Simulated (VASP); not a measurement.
# TiNbP3O12 (R3c) in VASP: electric field gradients with r2SCAN

Aim: the electric field gradients of TiNbP3O12 with r2SCAN.

Program: VASP 6.6.1. These are calculated values, not measurements. Logs are shortened: lines on timing, memory, paths and dates and some standing lists are left out, and cuts for length are marked.

## 1. The cell of the first run

It takes space group R3c (No. 161, trigonal). Conventional cell: a = 8.734 Å, b = 8.734 Å, c = 22.181 Å, α = 90.00°, β = 90.00°, γ = 120.00°. Ti (site symmetry 3) has 6 O at 1.94 to 1.98 Å within 2.6 Å. Within 2.6 Å of Nb (site symmetry 3) lie 6 O at 1.97 to 2.01 Å. P (site symmetry 1) has 4 O at 1.52 to 1.56 Å within 2.0 Å. O (site symmetry 1) has 1 P at 1.52 Å and 1 Ti at 1.98 Å within 2.0 Å. O (site symmetry 1) has 1 P at 1.55 Å and 1 Nb at 2.01 Å within 2.1 Å. O (site symmetry 1) has 1 P at 1.53 Å and 1 Ti at 1.94 Å within 2.0 Å. O (site symmetry 1) has 1 P at 1.56 Å and 1 Nb at 1.97 Å within 2.1 Å.

## 2. Electric field gradients, r2SCAN

The input, POSCAR:

```
TiNbP3O12
1.0
    4.3667717823      2.5211568640      7.3935160706
   -4.3667717823      2.5211568640      7.3935160706
    0.0000000000     -5.0423137280      7.3935160706
Ti Nb P O
2 2 6 24
Direct
    0.6413630000      0.6413630000      0.6413630000
    0.1413630000      0.1413630000      0.1413630000
    0.3600250000      0.3600250000      0.3600250000
    0.8600250000      0.8600250000      0.8600250000
    0.7560720000      0.4636530000      0.0280550000
    0.4636530000      0.0280550000      0.7560720000
    0.0280550000      0.7560720000      0.4636530000
    0.5280550000      0.9636530000      0.2560720000
    0.9636530000      0.2560720000      0.5280550000
    0.2560720000      0.5280550000      0.9636530000
    0.7228100000      0.4965870000      0.8609400000
    0.4965870000      0.8609400000      0.7228100000
    0.8609400000      0.7228100000      0.4965870000
    0.3609400000      0.9965870000      0.2228100000
    0.9965870000      0.2228100000      0.3609400000
    0.2228100000      0.3609400000      0.9965870000
    0.2792790000      0.5028020000      0.1363690000
    0.5028020000      0.1363690000      0.2792790000
    0.1363690000      0.2792790000      0.5028020000
    0.6363690000      0.0028020000      0.7792790000
    0.0028020000      0.7792790000      0.6363690000
    0.7792790000      0.6363690000      0.0028020000
    0.4256210000      0.5620420000      0.7888060000
    0.5620420000      0.7888060000      0.4256210000
    0.7888060000      0.4256210000      0.5620420000
    0.2888060000      0.0620420000      0.9256210000
    0.0620420000      0.9256210000      0.2888060000
    0.9256210000      0.2888060000      0.0620420000
    0.5810400000      0.4369980000      0.2075360000
    0.4369980000      0.2075360000      0.5810400000
    0.2075360000      0.5810400000      0.4369980000
    0.7075360000      0.9369980000      0.0810400000
    0.9369980000      0.0810400000      0.7075360000
    0.0810400000      0.7075360000      0.9369980000
```

The input, INCAR.step1:

```
SYSTEM = TiNbP3O12
  PREC = Accurate
  ENCUT = 520
  ISMEAR = -1
  SIGMA = 0.02
  LREAL = Auto
  LASPH = .TRUE.
  NELM = 100
  NBANDS = 135
  GGA = PE
  ALGO = Normal
  EDIFF = 1E-4
  LWAVE = .TRUE.
  LCHARG = .FALSE.
```

The input, INCAR.step2:

```
SYSTEM = TiNbP3O12
  PREC = Accurate
  ENCUT = 520
  EDIFF = 1E-8
  ISMEAR = -1
  SIGMA = 0.02
  LREAL = Auto
  LASPH = .TRUE.
  NELM = 100
  ALGO = Normal
  ISIF = 2
  LWAVE = .FALSE.
  LCHARG = .FALSE.
  METAGGA = R2SCAN
  LMIXTAU = .TRUE.
  LEFG = .TRUE.
  NBANDS = 135
  ISTART = 1
```

The input, KPOINTS:

```
regular mesh
0
G
  3 3 3
  0 0 0
```

Potentials or basis: VASP PAW PBE potentials, release 64 (Ti_sv, Nb_sv, P, O).

Started as:

```console
> cat potpaw_PBE.64/Ti_sv/POTCAR potpaw_PBE.64/Nb_sv/POTCAR potpaw_PBE.64/P/POTCAR potpaw_PBE.64/O/POTCAR > POTCAR
> cp INCAR.step1 INCAR
> mpirun -np 1 vasp_std > vasp.out
> cp INCAR.step2 INCAR
> mpirun -np 1 vasp_std > vasp.out
```

OUTCAR:

```text
SYSTEM = TiNbP3O12
   PREC = Accurate
   ENCUT = 520
   EDIFF = 1E-8
   ISMEAR = -1
   LREAL = Auto
   LASPH = .TRUE.
   NELM = 100
   ISIF = 2
   METAGGA = R2SCAN
   ISTART = 1

 ion  position               nearest neighbor table
   1  0.641  0.641  0.641-  23 1.94  24 1.94  25 1.94  13 1.98  11 1.98  12 1.98
   2  0.141  0.141  0.141-  27 1.94  26 1.94  28 1.94  16 1.98  15 1.98  14 1.98
   3  0.360  0.360  0.360-  29 1.97  30 1.97  31 1.97  19 2.01  17 2.01  18 2.01
   4  0.860  0.860  0.860-  33 1.97  32 1.97  34 1.97  22 2.01  21 2.01  20 2.01
   5  0.756  0.464  0.028-  11 1.52  28 1.53  22 1.55  29 1.56
   6  0.464  0.028  0.756-  12 1.52  26 1.53  20 1.55  30 1.56
   7  0.028  0.756  0.464-  13 1.52  27 1.53  21 1.55  31 1.56
   8  0.528  0.964  0.256-  14 1.52  24 1.53  18 1.55  32 1.56
   9  0.964  0.256  0.528-  15 1.52  25 1.53  19 1.55  33 1.56
  10  0.256  0.528  0.964-  16 1.52  23 1.53  17 1.55  34 1.56
  11  0.723  0.497  0.861-   5 1.52   1 1.98
  12  0.497  0.861  0.723-   6 1.52   1 1.98
  13  0.861  0.723  0.497-   7 1.52   1 1.98
  14  0.361  0.997  0.223-   8 1.52   2 1.98
  15  0.997  0.223  0.361-   9 1.52   2 1.98
  16  0.223  0.361  0.997-  10 1.52   2 1.98
[... 16 lines left out ...]
  33  0.937  0.081  0.708-   9 1.56   4 1.97
  34  0.081  0.708  0.937-  10 1.56   4 1.97

  LATTYP: Found a trigonal (rhomboedric) cell.
 ALAT       =     8.9492462039
 COS(alpha) =     0.5238124091

  Lattice vectors:

 A1 = (   4.3667717823,   2.5211568640,   7.3935160706)
 A2 = (  -4.3667717823,   2.5211568640,   7.3935160706)
 A3 = (   0.0000000000,  -5.0423137280,   7.3935160706)

Analysis of symmetry for initial positions (statically):
=====================================================================
 Subroutine PRICEL returns:
 Original cell was already a primitive cell.

 Routine SETGRP: Setting up the symmetry group for a
 trigonal (rhombohedral) supercell.

 Subroutine GETGRP returns: Found  6 space group operations
 (whereof  3 operations were pure point group operations)
 out of a pool of 12 trial point group operations.

The static configuration has the point symmetry C_3 .
 The point group associated with its full space group is C_3v.

Analysis of symmetry for dynamics (positions and initial velocities):
=====================================================================
 Subroutine PRICEL returns:
 Original cell was already a primitive cell.

 Routine SETGRP: Setting up the symmetry group for a
 trigonal (rhombohedral) supercell.

 Subroutine GETGRP returns: Found  6 space group operations
 (whereof  3 operations were pure point group operations)
 out of a pool of 12 trial point group operations.

The dynamic configuration has the point symmetry C_3 .
 The point group associated with its full space group is C_3v.

 Subroutine INISYM returns: Found  6 space group operations
 (whereof  3 operations are pure point group operations),
 and found     1 'primitive' translations

----------------------------------------------------------------------------------------

                                     Primitive cell

  volume of cell :     488.3854

  direct lattice vectors                    reciprocal lattice vectors
     4.366771782  2.521156864  7.393516071     0.114501060  0.066107218  0.045084548
    -4.366771782  2.521156864  7.393516071    -0.114501060  0.066107218  0.045084548
     0.000000000 -5.042313728  7.393516071     0.000000000 -0.132214436  0.045084548

  length of vectors
     8.949246204  8.949246204  8.949246204     0.139689920  0.139689920  0.139689920

  position of ions in fractional coordinates (direct lattice)
     0.641363000  0.641363000  0.641363000
     0.141363000  0.141363000  0.141363000
     0.360025000  0.360025000  0.360025000
     0.860025000  0.860025000  0.860025000
[... 121 lines left out ...]
   LREAL  =      T    real-space projection
   EDIFFG = 0.1E-06   stopping-criterion for IOM
   NSW    =      0    number of steps for IOM
   IBRION =     -1    ionic relax: 0-MD 1-quasi-New 2-CG
   NFREE  =      0    steps in history (QN), initial steepest desc. (CG)
   ISIF   =      2    stress and relaxation
   ISYM   =      2    0-nonsym 1-usesym 2-fastsym
   POTIM  = 0.5000    time-step for ionic-motion
   TEBEG  =    0.0;   TEEND  =   0.0 temperature during run
   PSTRESS=    0.0 pullay stress
   NELECT =     224.0000    total number of electrons
   NUPDOWN=      -1.0000    fix difference up-down
   EMIN   =  10.00;   EMAX   =-10.00  energy-range for DOS
   EFERMI =   0.00;   METHOD = LEGACY
   ISMEAR =    -1;   SIGMA  =   0.02  broadening in eV -4-tet -1-fermi 0-gaus
   EFERMI_NEDOS =   21; number of points for ismear=-14 and -15
   IALGO  =     38    algorithm
   IMIX   =      4    mixing-type and parameters
     AMIX     =   0.40;   BMIX     =  1.00
     AMIX_MAG =   1.60;   BMIX_MAG =  1.00
  volume/ion in A,a.u.               =      14.36        96.93
  Fermi-wavevector in a.u.,A,eV,Ry     =   1.262515  2.385808 21.686934  1.593945
  Thomas-Fermi vector in A             =   2.395919
   LORBIT       =      0    0 simple, 1 ext, 2 COOP (PROOUT), +10 PAW based schemes
   METAGGA = R2SCAN    functional components
   LHFCALC =     F    Hartree Fock is set to
   AEXX    =    0.0000 exact exchange contribution
   IVDW    =     0    specifies the selected vdW correction
   LEPSILON=     F    determine dielectric tensor
   LRPA    =     F    only Hartree local field effects (RPA)
 non-spin polarized calculation
  energy-cutoff  :      520.00
  volume of cell :      488.39
 maximum number of plane-waves:     13155
 NGX is ok and might be reduce to    70
   NGX = 33   NGY = 33   NGZ = 33

 number of electron     224.0000010 magnetization

 Free energy of the ion-electron system (eV)
  ---------------------------------------------------
  ext. energy  EPLUGINS =         0.00000000
  ---------------------------------------------------
  free energy    TOTEN  =      -365.60463963 eV

  energy without entropy =     -365.60463963  energy(sigma->0) =     -365.60463963

 E-fermi :   0.6554     XC(G=0):  -9.3102

 val. band max:        0.1523360042   @ k =   0.0000   0.0000   0.0000
 cond. band min:       3.3366128568   @ k =   0.3333   0.3333   0.3333
 fundamental gap:      3.1842768525
 Fermi energy:         0.6554345463

 k-point     1 :       0.0000    0.0000    0.0000
  band No.  band energies     occupation
      1     -59.0861      2.00000
      2     -59.0860      2.00000
      3     -57.1764      2.00000
      4     -57.1764      2.00000
      5     -34.2380      2.00000
      6     -34.2376      2.00000
[... 751 lines left out ...]
    123       4.0153      0.00000
    124       4.0755      0.00000
 [bands above 124 left out]

------------------------ aborting loop because EDIFF is reached ----------------------------------------

  FORCE on cell =-STRESS in cart. coord.  units (eV):
  Direction    XX          YY          ZZ          XY          YZ          ZX
  --------------------------------------------------------------------------------------
  -------------------------------------------------------------------------------------
  Total      -19.6319137    -19.6319137    -18.6215877      0.0000000      0.0000000      0.0000000
  in kB      -64.4036652    -64.4036652    -61.0892305      0.0000000      0.0000000      0.0000000
  external PRESSURE =     -63.2988536 kB  Pullay stress =       0.0000000 kB

 VOLUME and BASIS-vectors are now :
 -----------------------------------------------------------------------------
  energy-cutoff  :      520.00
  volume of cell :      488.39
      direct lattice vectors                 reciprocal lattice vectors
     4.366771782  2.521156864  7.393516071     0.114501060  0.066107218  0.045084548
    -4.366771782  2.521156864  7.393516071    -0.114501060  0.066107218  0.045084548
     0.000000000 -5.042313728  7.393516071     0.000000000 -0.132214436  0.045084548

 POSITION                                       TOTAL-FORCE (eV/Angst)
 -----------------------------------------------------------------------------------
      0.00000      0.00000     14.22578        -0.000000     -0.000000      0.006155
      0.00000      0.00000      3.13551        -0.000000     -0.000000      0.006155
      0.00000      0.00000      7.98555        -0.000000     -0.000000      0.010355
      0.00000      0.00000     19.07583        -0.000000     -0.000000      0.010355
      1.27693      2.93366      9.22548        -0.044316     -0.011871      0.061749
      1.90216     -2.57268      9.22548         0.011877      0.044314      0.061749
[... 26 lines left out ...]
      3.73777     -1.00098     12.75806        -0.073399      0.112015     -0.271044
     -2.73577     -2.73651     12.75806         0.133707      0.007557     -0.271044
 -----------------------------------------------------------------------------------
    total drift:                               -0.000000      0.000000      0.000078

  FREE ENERGIE OF THE ION-ELECTRON SYSTEM (eV)
  ---------------------------------------------------
  free  energy   TOTEN  =      -365.6046396316 eV

  energy  without entropy=     -365.6046396316  energy(sigma->0) =     -365.60463963

 Electric field gradients (V/A^2)
---------------------------------------------------------------------
 ion       V_xx      V_yy      V_zz      V_xy      V_xz      V_yz
---------------------------------------------------------------------
   1      -3.399    -3.399     6.799     0.000     0.000     0.000
   2      -3.399    -3.399     6.799    -0.000    -0.000     0.000
   3     -12.064   -12.064    24.127    -0.000     0.000     0.000
   4     -12.064   -12.064    24.127    -0.000    -0.000     0.000
   5      -6.758     8.896    -2.138    11.087   -11.733     9.271
   6      -4.619     6.757    -2.138   -12.322    13.895     5.526
[... 26 lines left out ...]
  33     -26.145    63.798   -37.652   -52.994    -9.779    24.928
  34      87.206   -49.554   -37.652   -12.450    26.478    -3.995
---------------------------------------------------------------------

 Electric field gradients after diagonalization (V/A^2)
 (convention: |V_zz| > |V_xx| > |V_yy|)
----------------------------------------------------------------------
 ion       V_xx      V_yy      V_zz     asymmetry (V_yy - V_xx)/ V_zz
----------------------------------------------------------------------
   1      -3.399    -3.399     6.799       0.000
   2      -3.399    -3.399     6.799       0.000
   3     -12.064   -12.064    24.127       0.000
   4     -12.064   -12.064    24.127       0.000
   5      15.453     7.509   -22.962       0.346
   6      15.453     7.509   -22.962       0.346
[... 26 lines left out ...]
  33     -50.989   -42.779    93.768       0.088
  34     -50.989   -42.779    93.768       0.088
----------------------------------------------------------------------

           NMR quadrupolar parameters

 Cq : quadrupolar parameter    Cq=e*Q*V_zz/h
 eta: asymmetry parameters     (V_yy - V_xx)/ V_zz
 Q  : nuclear electric quadrupole moment in mb (millibarn)
----------------------------------------------------------------------
 ion       Cq(MHz)       eta       Q (mb)
----------------------------------------------------------------------
   1       0.016       0.000       1.000
   2       0.016       0.000       1.000
   3       0.058       0.000       1.000
   4       0.058       0.000       1.000
   5      -0.056       0.346       1.000
   6      -0.056       0.346       1.000
[... 26 lines left out ...]
  33       0.227       0.088       1.000
  34       0.227       0.088       1.000
----------------------------------------------------------------------
```

Run time: 47 min. Hardware: 1 thread of AMD EPYC 9R45 (Zen 5), shared host; peak memory 0.93 GiB.

Results:

* Free energy: -365.6046 eV
* Pressure: -6.3 GPa
* Largest force: 0.509 eV/Å
* Band gap on the k mesh: 3.18 eV (least direct gap 3.22 eV)
* Largest electric field gradient by atom: Ti +6.8; Nb +24.1; P -23.0; O +100.3, +98.3, +98.4, +93.8 (each value once) V/Å²

Forces on the atoms (eV/Å):
```
Ti   0.000  0.000  0.006
Ti   0.000  0.000  0.006
Nb   0.000  0.000  0.010
Nb   0.000  0.000  0.010
P   -0.044 -0.012  0.062
P    0.012  0.044  0.062
P    0.032 -0.032  0.062
P   -0.012  0.044  0.062
P    0.044 -0.012  0.062
P   -0.032 -0.032  0.062
O    0.086 -0.201  0.460
O   -0.217  0.026  0.460
O    0.131  0.175  0.460
O    0.217  0.026  0.460
O   -0.086 -0.201  0.460
O   -0.131  0.175  0.460
O    0.188  0.036 -0.256
O   -0.063 -0.181 -0.256
O   -0.125  0.145 -0.256
O    0.063 -0.181 -0.256
O   -0.188  0.036 -0.256
O    0.125  0.145 -0.256
O   -0.118 -0.460  0.001
O   -0.339  0.333  0.001
O    0.457  0.127  0.001
O    0.339  0.333  0.001
O    0.118 -0.460  0.001
O   -0.457  0.127  0.001
O    0.073  0.112 -0.271
O    0.060 -0.120 -0.271
O   -0.134  0.008 -0.271
O   -0.060 -0.120 -0.271
O   -0.073  0.112 -0.271
O    0.134  0.008 -0.271
```

Levels at points of the mesh, in eV from the valence-band top:
```csv
k point,band 109,band 110,band 111,band 112,band 113,band 114,band 115,band 116
"(0.00, 0.00, 0.00)",-0.38,-0.07,-0.07,0.00,3.22,3.22,3.26,3.35
```

Electric field gradients, principal values (V/Å²):
```tsv
atom	least	middle	greatest (by size)
1 Ti	-3.399	-3.399	6.799
2 Ti	-3.399	-3.399	6.799
3 Nb	-12.064	-12.064	24.127
4 Nb	-12.064	-12.064	24.127
5 P	7.509	15.453	-22.962
6 P	7.509	15.453	-22.962
7 P	7.509	15.453	-22.962
8 P	7.509	15.453	-22.962
9 P	7.509	15.453	-22.962
10 P	7.509	15.453	-22.962
11 O	-48.064	-52.191	100.255
12 O	-48.064	-52.191	100.255
13 O	-48.064	-52.191	100.255
14 O	-48.064	-52.191	100.255
15 O	-48.064	-52.191	100.255
16 O	-48.064	-52.191	100.255
17 O	-45.961	-52.316	98.277
18 O	-45.961	-52.316	98.277
19 O	-45.961	-52.316	98.277
20 O	-45.961	-52.316	98.277
21 O	-45.961	-52.316	98.277
22 O	-45.961	-52.316	98.277
23 O	-46.233	-52.194	98.427
24 O	-46.233	-52.194	98.427
25 O	-46.233	-52.194	98.427
26 O	-46.233	-52.194	98.427
27 O	-46.233	-52.194	98.427
28 O	-46.233	-52.194	98.427
29 O	-42.779	-50.989	93.768
30 O	-42.779	-50.989	93.768
31 O	-42.779	-50.989	93.768
32 O	-42.779	-50.989	93.768
33 O	-42.779	-50.989	93.768
34 O	-42.779	-50.989	93.768
```

Caveat: the cell stands under tension; without QUAD_EFG the Cq values of the log hold for a quadrupole moment of 1 mb, not for the nuclei; the PAW data sets were made with another functional, which shifts forces and pressure a little. A k mesh can miss the band edges.
